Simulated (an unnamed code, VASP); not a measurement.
## BeS in two plane-wave programs

Wanted: the spread between two codes on one cell, functional and k mesh.

Method: plane waves, with VASP 6.6.1 beside it; single point at PBE, dielectric response at PBE and single point at LDA, in the unnamed code.

The database entry behind the starting cell differs from later determinations by our own check (0.1 to 0.3 % short, probably kX units), so it need not match the best structure at ambient conditions.

## 1. Set-up

Symmetry: F-43m, No. 216, cubic system. The conventional cell has a = 4.850 Å, b = 4.850 Å, c = 4.850 Å, α = 90.00°, β = 90.00°, γ = 90.00°. Nearest to S lie 4 Be at 2.10 Å. Nearest to Be lie 4 S at 2.10 Å. Farther neighbours and most contacts between anions are not listed.

## 2. The unnamed code: single point, PBE

The unnamed code runs on its default PAW (the set named soft_2) files.

A single point gives forces, pressure and levels at one fixed geometry, so differences don't come from the geometry; what else differs is listed under the comparison.

Input file input.yaml:

```yaml
crystal:
  lattice:
    - [0.0, 2.425, 2.425]
    - [2.425, 0.0, 2.425]
    - [2.425, 2.425, 0.0]
  atoms:
    - { symbol: S, position: [0.75, 0.75, 0.75] }
    - { symbol: Be, position: [0.0, 0.0, 0.0] }
hamiltonian:
  xc: pbe
  pseudopotentials: { kind: paw }
kpoints:
  mp_grid: { grid: [8, 8, 8] }
scf:
  occupations: { method: gaussian, width: 0.05 }
  n_extra_bands: 4
output:
  forces: true
  stress: true
  eigenvalues: true
```

Started as:

```bash
$ dft run input.yaml --threads 2 --pin off --max-ram 4608MiB --backend cpu --events-out ev --progress --plain --runs-dir out
```

Numbers of over 12 decimals in the logs are rounded to 6 here.

The log of the run:

```text
scf.n_extra_bands = 4 over 4 filled bands (N_el = 8.0): the run solves 8 bands
Engine: dft, x86_64-unknown-linux-gnu
Pseudopotentials: kind: paw
Pseudopotential: S, paw, valence charge 6, recommended cutoff 420 eV (normal), S.paw
Pseudopotential: Be, paw, valence charge 2, recommended cutoff 420 eV (normal), Be.paw
Functional definition: PBE
  parameter kappa = 0.804
  parameter beta = 0.066725
  exchange = pbe_x(kappa = kappa, mu = beta*pi^2/3)
  correlation = pbe_c(beta = beta)
Crystal: 2 atoms, lattice volume = 28.521 Å³
Basis set: ecut = 420 eV, 537 PW (Γ), exchange–correlation on 48×48×48 points (8 copies of the dense FFT grid, shifted against one another)
Bands: 8, of which v1, the nominal top of the filled ones, is band 4 counted from 1 (3 counted from 0)
Symmetry: 24 space group operations
Space group: F-43m (ITA 216), of the structure as read, at distance tolerance 3.1e-5 Å
k-points: 29 of 512 (time reversal used)
Non-local potential: S, projectors of the file, l = 0: 2, l = 1: 2, l = 2: 2
Non-local potential: Be, projectors of the file, l = 0: 2, l = 1: 2, l = 2: 1
PAW form: soft (Blöchl's): semilocal exchange-correlation on the pseudo side does not see the compensation charge
PAW one-centre angular grid: S, 110 points (default); XC on 64 Gauss nodes
PAW one-centre angular grid: Be, 110 points (default); XC on 64 Gauss nodes
Initial density: superposition of atomic densities (neutral atoms: chi_scale 0, normalization atom), corrected by the library's trained network
Initial wavefunctions: pseudopotential atomic-orbital guess
Functional: x = pbe(κ = 0.804, μ = 0.219515), c = pbe(β = 0.066725)
SCF iter   1: F=—  HF=-996.963647 eV  |F-HF|=—  |Δ(HF+E_count)|=         —  Δρ=7.59e-4  dr2=1.58e-4  ethr=1.77e-3  ⟨swp⟩=5.4  Hψ=1912  notcnv=0
preconditioner: auto → none  [insulator: Δε(μ)=3.109 eV  Ē_g=12.793 eV  σ=0.050 eV  W_gap=1.00  n_scr=0 (ndim 8)  ℏωp=19.7 eV  f_vac=0.000  D(μ)=0.00/eV (n_scr^D=0)  ε∞_Penn≈3.4]
SCF iter   2: F=—  HF=-996.963191 eV  |F-HF|=—  |Δ(HF+E_count)|=   4.56e-4  Δρ=4.91e-4  dr2=6.74e-5  ethr=1.98e-6  ⟨swp⟩=2.3  Hψ=579  notcnv=0
SCF iter   3: F=—  HF=-996.963223 eV  |F-HF|=—  |Δ(HF+E_count)|=   3.21e-5  Δρ=1.77e-4  dr2=3.87e-6  ethr=8.43e-7  ⟨swp⟩=2.3  Hψ=339  notcnv=0
SCF iter   4: F=—  HF=-996.963255 eV  |F-HF|=—  |Δ(HF+E_count)|=   3.22e-5  Δρ=5.71e-5  dr2=6.79e-7  ethr=4.84e-8  ⟨swp⟩=2.2  Hψ=343  notcnv=0
iter 5 did not close the SCF: its close was put off for the readings that it lacked (scf_convergence_deferred on its scf_iter line)
SCF iter   5: F=-996.963258 eV  HF=-996.963258 eV  |F-HF|=8.69e-9  |Δ(HF+E_count)|=   3.32e-6  Δρ=1.23e-5  dr2=4.95e-8  ethr=8.49e-9  ⟨swp⟩=2.5  Hψ=334  notcnv=0
SCF iter   6: F=-996.963258 eV  HF=-996.963258 eV  |F-HF|=4.75e-10  |Δ(HF+E_count)|=   1.05e-8  Δρ=1.58e-6  dr2=8.30e-10  ethr=6.19e-10  ⟨swp⟩=2.2  Hψ=833  notcnv=0
SCF 1 converged in 6 iterations: F = -996.963258 eV  dr2 = 8.30e-10
  greatest PAW one-centre occupation: 0.849 electrons in one spin orbital (limit 2), on the S atom at site 0 (counted from 0), in its partial waves of l = 0
SCF converged after 6 iterations
Free energy (F): -996.963258 eV
Harris-Foulkes:  -996.963258 eV  (|F-HF|=4.75e-10)
Internal energy: -996.963258 eV  (E = F + TS)
E sigma→0 (E₀):  -996.963258 eV
Fermi energy:    6.894773 eV
--- Per-component energies (eV) ---
  E_band       = 1.491695
  E_kinetic    = 128.356898
  E_local      = -115.654461  (includes V_loc(G=0)·N_el)
  E_nonlocal   = 32.787501
  E_hartree    = 35.636749
  E_xc         = -117.321537
  E_vxc        = -108.849545  (∫ρ·V_xc dr)
  E_paw        = -659.948018  (= ΣΔE_a)
  E_vpaw       = -6.422004  (= ΣTr[D̂ρ^β])
  E_aug_tail   = 0.000001  (compensation charges beyond the density's cutoff)
  E_ewald      = -300.820390
  E_smearing   = -0.000000  (= −TS)
  E_closure    = -0.000000  (closes the sum)
  Σ components = -996.963258   (vs F -996.963258, Δ=0.00e0)
--- Forces (eV/Å), atoms counted from 1 ---
  atom   1  S     -0.00000000     0.00000000     0.00000000
  atom   2  Be    -0.00000000     0.00000000     0.00000000
  max |Σ_I F_I| component: 4.26e-16 eV/Å
--- Stress (GPa, compression-positive) ---
        1.545132       0.000000      -0.000000
       -0.000000       1.545132       0.000000
       -0.000000       0.000000       1.545132
  P = ⅓ Tr σ = 1.5451 GPa (15.451 kbar)
--- Band table (eV; the first three rows and the last of 29) ---
  k-point 0: bands = ["-8.3517", "5.3399", "5.3399", "5.3399", "10.9915", "10.9915", "10.9915", "11.2274"]
  k-point 1: bands = ["-8.1744", "4.1395", "5.1407", "5.1407", "10.9352", "11.3465", "11.3465", "12.4973"]
  k-point 2: bands = ["-7.6860", "2.0362", "4.7433", "4.7433", "10.8840", "11.8887", "11.8887", "14.6045"]
  k-point 28: bands = ["-6.1443", "1.0867", "1.4734", "1.9954", "11.7994", "13.4014", "13.7695", "14.1605"]
```

It took 0.36 s on 2 threads of AMD EPYC 9R14 (Zen 4), shared host; peak memory 0.33 GiB; 0.57 s of CPU time.

Reading the cycles: dr2 is the Hartree energy of the density residual (eV), the measure of convergence; HF is the Harris–Foulkes estimate of the energy, which meets the free energy F at convergence.

The run ends at a pressure of 1.55 GPa.

## 3. VASP: single point, PBE

The same cell, functional, mesh and smearing now go to VASP, with its own data sets and cutoff.

Lines of VASP's logs that name or quote its potential files are left out.

Input file INCAR:

```
SYSTEM = BeS
PREC = Accurate
ENCUT = 400
EDIFF = 1E-07
NELM = 100
ISMEAR = 0
SIGMA = 0.05
LREAL = .FALSE.
ALGO = Normal
GGA = PE
NBANDS = 10
LORBIT = 11
LWAVE = .FALSE.
LCHARG = .FALSE.
KPAR = 4
```

Input file POSCAR:

```
BeS
1.0
    0.0000000000      2.4250000000      2.4250000000
    2.4250000000      0.0000000000      2.4250000000
    2.4250000000      2.4250000000      0.0000000000
S Be
1 1
Direct
    0.7500000000      0.7500000000      0.7500000000
    0.0000000000      0.0000000000      0.0000000000
```

Input file KPOINTS:

```
Automatic mesh
0
Gamma
8 8 8
0 0 0
```

PAW data sets: S and Be (PBE family, release 64).

Started as:

```bash
$ mpirun -np 4 vasp_std
```

The log of the run:

```text
[banner, memory and clock lines left out]
running    4 mpi-ranks, on    1 nodes
 distrk:  each k-point on    1 cores,    4 groups
 distr:  one band on    1 cores,    1 groups

 POSCAR found type information on POSCAR S Be
 POSCAR found :  2 types and       2 ions
 LDA part: xc-table for (Slater+PW92), standard interpolation
 POSCAR, INCAR and KPOINTS ok, starting setup
 FFT: planning ... GRIDC
 FFT: planning ... GRID_SOFT
 FFT: planning ... GRID
 WAVECAR not read
 entering main loop
       N       E                     dE             d eps       ncg     rms          rms(c)
DAV:   1     0.154743220722E+02    0.15474E+02   -0.34303E+03   580   0.560E+02
DAV:   2    -0.934256746819E+01   -0.24817E+02   -0.24378E+02   792   0.107E+02
DAV:   3    -0.101799692989E+02   -0.83740E+00   -0.83641E+00   766   0.210E+01
DAV:   4    -0.101844942553E+02   -0.45250E-02   -0.45241E-02   764   0.171E+00
DAV:   5    -0.101845242653E+02   -0.30010E-04   -0.30009E-04   702   0.115E-01    0.566E+00
DAV:   6    -0.100490744301E+02    0.13545E+00   -0.12320E-01   658   0.180E+00    0.386E+00
DAV:   7    -0.100081329788E+02    0.40941E-01   -0.12302E-01   686   0.197E+00    0.990E-01
DAV:   8    -0.100093109789E+02   -0.11780E-02   -0.66561E-03   756   0.443E-01    0.146E-01
DAV:   9    -0.100094092471E+02   -0.98268E-04   -0.50691E-04   724   0.149E-01    0.291E-02
DAV:  10    -0.100094459386E+02   -0.36691E-04   -0.73294E-05   716   0.499E-02    0.946E-03
DAV:  11    -0.100094511907E+02   -0.52520E-05   -0.16731E-05   682   0.226E-02    0.796E-03
DAV:  12    -0.100094514420E+02   -0.25138E-06   -0.42533E-07   700   0.478E-03    0.305E-03
DAV:  13    -0.100094516072E+02   -0.16516E-06   -0.15621E-07   634   0.212E-03    0.331E-03
DAV:  14    -0.100094515441E+02    0.63072E-07   -0.15020E-08   348   0.638E-04
   1 F= -.10009452E+02 E0= -.10009452E+02  d E =-.274311E-14
```

Hardware: 4 MPI ranks of Intel Xeon 6975P-C (Granite Rapids), shared host.

OUTCAR, selected parts (step 3):

```text
ion  position               nearest neighbor table
   1  0.750  0.750  0.750-   2 2.10   2 2.10   2 2.10   2 2.10
   2  0.000  0.000  0.000-   1 2.10   1 2.10   1 2.10   1 2.10

  LATTYP: Found a face centered cubic cell.
 ALAT       =     4.8500000000

 Subroutine GETGRP returns: Found 24 space group operations
 (whereof 24 operations were pure point group operations)

The static configuration has the point symmetry T_d .

 Found     29 irreducible k-points:

   k-points           NKPTS =     29   k-points in BZ     NKDIM =     29   number of bands    NBANDS=     10

   dimension x,y,z NGX =    24 NGY =   24 NGZ =   24
   dimension x,y,z NGXF=    48 NGYF=   48 NGZF=   48

   ENCUT  =  400.0 eV  29.40 Ry    5.42 a.u.   5.59  5.59  5.59*2*pi/ulx,y,z

   NELECT =       8.0000    total number of electrons

 k-points in reciprocal lattice and weights: Automatic mesh
   0.00000000  0.00000000  0.00000000       0.002
   0.12500000  0.00000000  0.00000000       0.016
   0.25000000  0.00000000  0.00000000       0.016
   0.37500000  0.00000000  0.00000000       0.016
   0.50000000  0.00000000  0.00000000       0.008
   0.12500000  0.12500000  0.00000000       0.012
   0.25000000  0.12500000  0.00000000       0.047
   0.37500000  0.12500000  0.00000000       0.047
   0.50000000  0.12500000  0.00000000       0.047
[...]
-0.37500000  0.50000000  0.12500000       0.023
  -0.25000000  0.50000000  0.25000000       0.012

 average (electrostatic) potential at core
       1 -86.1752       2 -34.4309

 E-fermi :   4.4250

 k-point     1 :       0.0000    0.0000    0.0000
  band No.  band energies     occupation
      1      -9.5177      2.00000
      2       4.1759      2.00000
      3       4.1759      2.00000
      4       4.1759      2.00000
      5       9.8451      0.00000
      6       9.8451      0.00000
      7       9.8451      0.00000
      8      10.0609      0.00000
      9      16.9894      0.00000
    ...

 k-point     2 :       0.1250    0.0000    0.0000
  band No.  band energies     occupation
      1      -9.3403      2.00000
      2       2.9746      2.00000
      3       3.9766      2.00000
      4       3.9766      2.00000
      5       9.7833      0.00000
      6      10.2016      0.00000
      7      10.2016      0.00000
      8      11.3393      0.00000
      9      16.3011      0.00000
    ...

 k-point     3 :       0.2500    0.0000    0.0000
  band No.  band energies     occupation
      1      -8.8516      2.00000
      2       0.8707      2.00000
      3       3.5791      2.00000
      4       3.5791      2.00000
      5       9.7322      0.00000
      6      10.7467      0.00000
      7      10.7467      0.00000
      8      13.4494      0.00000
      9      16.0637      0.00000
    ...

  Total        0.2790482      0.2790482      0.2790482      0.0000000      0.0000000      0.0000000
  in kB       15.6756138     15.6756138     15.6756138      0.0000000      0.0000000      0.0000000
  external PRESSURE =      15.6756138 kB  Pullay stress =       0.0000000 kB

  energy-cutoff  :      400.00
  volume of cell :       28.52
      direct lattice vectors                 reciprocal lattice vectors
     0.000000000  2.425000000  2.425000000    -0.206185567  0.206185567  0.206185567
     2.425000000  0.000000000  2.425000000     0.206185567 -0.206185567  0.206185567
     2.425000000  2.425000000  0.000000000     0.206185567  0.206185567 -0.206185567

 POSITION                                       TOTAL-FORCE (eV/Angst)
 -----------------------------------------------------------------------------------
      3.63750      3.63750      3.63750         0.000000      0.000000      0.000000
      0.00000      0.00000      0.00000        -0.000000     -0.000000     -0.000000
 -----------------------------------------------------------------------------------
    total drift:                               -0.000000     -0.000000     -0.000000

  FREE ENERGIE OF THE ION-ELECTRON SYSTEM (eV)
  ---------------------------------------------------
  free  energy   TOTEN  =       -10.0094515441 eV

  energy  without entropy=      -10.0094515441  energy(sigma->0) =      -10.00945154

 total charge
# of ion       s       p       d       tot
------------------------------------------
    1        1.305   2.531   0.000   3.836
    2        0.388   0.653   0.000   1.041
--------------------------------------------------
tot          1.694   3.184   0.000   4.878

[... 3 further parts left out ...]
```

The run ends at a pressure of 1.57 GPa.

## 4. Side by side

Known differences besides the potentials themselves: the cutoff is 420 eV in the unnamed code and 400 eV in VASP; VASP leaves aspherical gradient terms in its spheres out (LASPH is not set), the unnamed code keeps them. Total energies have different zeros and are not compared.

Both answers:

```tsv
quantity	unnamed code	VASP	difference
pressure (GPa)	1.55	1.57	-0.02
gap on the k mesh (eV)	3.110	3.110	0.000
```

A gap on the mesh is an upper bound, since the band edges may lie between its points. The unnamed code's pressure holds a Pulay correction of 0.01 GPa; VASP's holds none.

## 5. The unnamed code: dielectric response, PBE

The response to a field tests empty states and converges slowly with the mesh.

input.yaml, the sections that differ from step 2:

```yaml
kpoints:
  mp_grid: { grid: [12, 12, 12] }
scf:
  occupations: { method: fixed }
dielectric:
  method: response
# crystal, hamiltonian: as in step 2
# output: removed
```

Started as:

```bash
$ dft run input.yaml --threads 2 --pin off --max-ram 4608MiB --backend cpu --events-out ev --progress --plain --runs-dir out
```

The log of the run:

```text
[...]
Crystal: 2 atoms, lattice volume = 28.521 Å³
Basis set: ecut = 420 eV, 537 PW (Γ), exchange–correlation on 48×48×48 points (8 copies of the dense FFT grid, shifted against one another)
Bands: 8, of which v1, the nominal top of the filled ones, is band 4 counted from 1 (3 counted from 0)
Symmetry: 24 space group operations
k-points: 280 of 1728 (irreducible under 4 space group operations, time reversal used)
[...]
Born effective charges Z* (e; rows j = field, columns β = displacement):
    site 0:
        -1.60198    0.00000   -0.00000
        -0.00000   -1.60198    0.00000
         0.00000    0.00000   -1.60198
    site 1:
         1.60198   -0.00000    0.00000
         0.00000    1.60198   -0.00000
        -0.00000   -0.00000    1.60198
  Z* charge neutrality: 6.919e-7 e pre-enforcement
  k-mesh period / interband length: 41.2 Å / 1.83 Å = 22.48 at k = (0.0000, 0.0000, 0.0000), direct gap 5.652 eV — 14 or more, which is no proof of convergence
[key lines of the parts left out:]
SCF converged after 8 iterations
Free energy (F): -996.963457 eV
Fermi energy:    5.339707 eV
```

Elapsed: 5.5 s, on 2 threads; peak memory 0.48 GiB; 11 s of CPU time.

## 6. VASP: dielectric response, PBE

The same cell, functional and mesh now go to VASP, with its own data sets and cutoff.

Input file INCAR:

```
SYSTEM = BeS
PREC = Accurate
ENCUT = 400
EDIFF = 1E-08
NELM = 100
ISMEAR = 0
SIGMA = 0.01
LREAL = .FALSE.
ALGO = Normal
GGA = PE
NBANDS = 10
LWAVE = .FALSE.
LCHARG = .FALSE.
KPAR = 4
LEPSILON = .TRUE.
```

POSCAR is that of step 3.

Input file KPOINTS:

```
Automatic mesh
0
Gamma
12 12 12
0 0 0
```

Started as:

```bash
$ mpirun -np 4 vasp_std
```

The log of the run:

```text
[... set-up lines as in an earlier step ...]
 entering main loop
       N       E                     dE             d eps       ncg     rms          rms(c)
DAV:   1     0.158224987322E+02    0.15822E+02   -0.33816E+03  1472   0.555E+02
DAV:   2    -0.929591893485E+01   -0.25118E+02   -0.24249E+02  1912   0.108E+02
DAV:   3    -0.101799450879E+02   -0.88403E+00   -0.88288E+00  1922   0.213E+01
DAV:   4    -0.101846390215E+02   -0.46939E-02   -0.46931E-02  1826   0.173E+00
[...]
DAV:  14    -0.100096483765E+02    0.62166E-07   -0.14703E-08  1262   0.627E-04    0.833E-04
DAV:  15    -0.100096483665E+02    0.10040E-07   -0.21676E-09   876   0.286E-04    0.231E-04
DAV:  16    -0.100096483631E+02    0.34546E-08   -0.31672E-10   846   0.123E-04
   1 F= -.10009648E+02 E0= -.10009648E+02  d E =-.263278E-15
 Linear response reoptimize wavefunctions to high precision
DAV:   1    -0.100096483645E+02   -0.14105E-08   -0.32804E-11   982   0.498E-05
DAV:   2    -0.100096483645E+02    0.30127E-11   -0.25386E-12   834   0.154E-05
 Linear response G [H, r] |phi>, progress :
  Direction:   1
[...]
RMM:  12    -0.371756493872E+00   -0.80361E-07   -0.46072E-08  5242   0.364E-05    0.243E-05
RMM:  13    -0.371756403507E+00    0.90364E-07   -0.77179E-08  3546   0.380E-05    0.454E-06
 change of polarisation eV/A/(eV/A) component  2 :     0.099     0.674     0.084
 dielectric tensor                  component  2 :     0.626     5.277     0.536
 Linear response to external field, progress :
  Direction:   3
       N       E                     dE             d eps       ncg     rms          rms(c)
RMM:   1    -0.369291100815E+00   -0.36929E+00   -0.13298E+00 13005   0.272E+00
RMM:   2    -0.375062771383E+00   -0.57717E-02   -0.48020E-03  9299   0.470E-01    0.138E+00
RMM:   3    -0.347951339256E+00    0.27111E-01   -0.24047E-02  9205   0.781E-01    0.734E-01
RMM:   4    -0.359752004324E+00   -0.11801E-01   -0.12748E-02  9436   0.602E-01    0.217E-01
[...]
RMM:  11    -0.371756407813E+00    0.14587E-05   -0.10813E-08  9455   0.105E-04    0.237E-05
RMM:  12    -0.371756488760E+00   -0.80948E-07   -0.13389E-08  5241   0.375E-05    0.242E-05
RMM:  13    -0.371756398891E+00    0.89870E-07   -0.73420E-08  3526   0.391E-05    0.450E-06
 change of polarisation eV/A/(eV/A) component  3 :     0.083     0.132     0.674
 dielectric tensor                  component  3 :     0.529     0.836     5.277
 Born effective charges drift removed
```

Parts of OUTCAR (step 6):

```text
  Total        0.2786739      0.2786739      0.2786739      0.0000000      0.0000000      0.0000000
  in kB       15.6545882     15.6545882     15.6545882      0.0000000      0.0000000      0.0000000
  external PRESSURE =      15.6545882 kB  Pullay stress =       0.0000000 kB

 MACROSCOPIC STATIC DIELECTRIC TENSOR (including local field effects in DFT)
 ------------------------------------------------------
           5.277240    -0.000000     0.000000
          -0.000000     5.277240     0.000000
          -0.000000     0.000000     5.277240
 ------------------------------------------------------

[... 2 parts as in an earlier step ...]

[... 1 further part left out ...]
```

## 7. Side by side

The two programs side by side:

```tsv
quantity	unnamed code	VASP	difference
ε∞ xx	5.27	5.28	-0.12 %
ε∞ yy	5.27	5.28	-0.12 %
ε∞ zz	5.27	5.28	-0.12 %
Born charge of S1 (mean of the diagonal) (e)	-1.60	-1.60	0.00
Born charge of Be2 (mean of the diagonal) (e)	1.60	1.60	0.00
```

(Continued in part 2 of 2.)

[Lines on the potential files, build, host, timing and source positions are cut from VASP's logs without a mark.]

[Logs are printed without paths, hosts, clocks, repeated set-up lines and the standing remarks that a program may print on its own settings, such as how far it seeks lower states.]

[Hosts, paths, dates, database ids (printed as entryN), source tags and the programs' standing remarks are cut or masked in the printed files.]
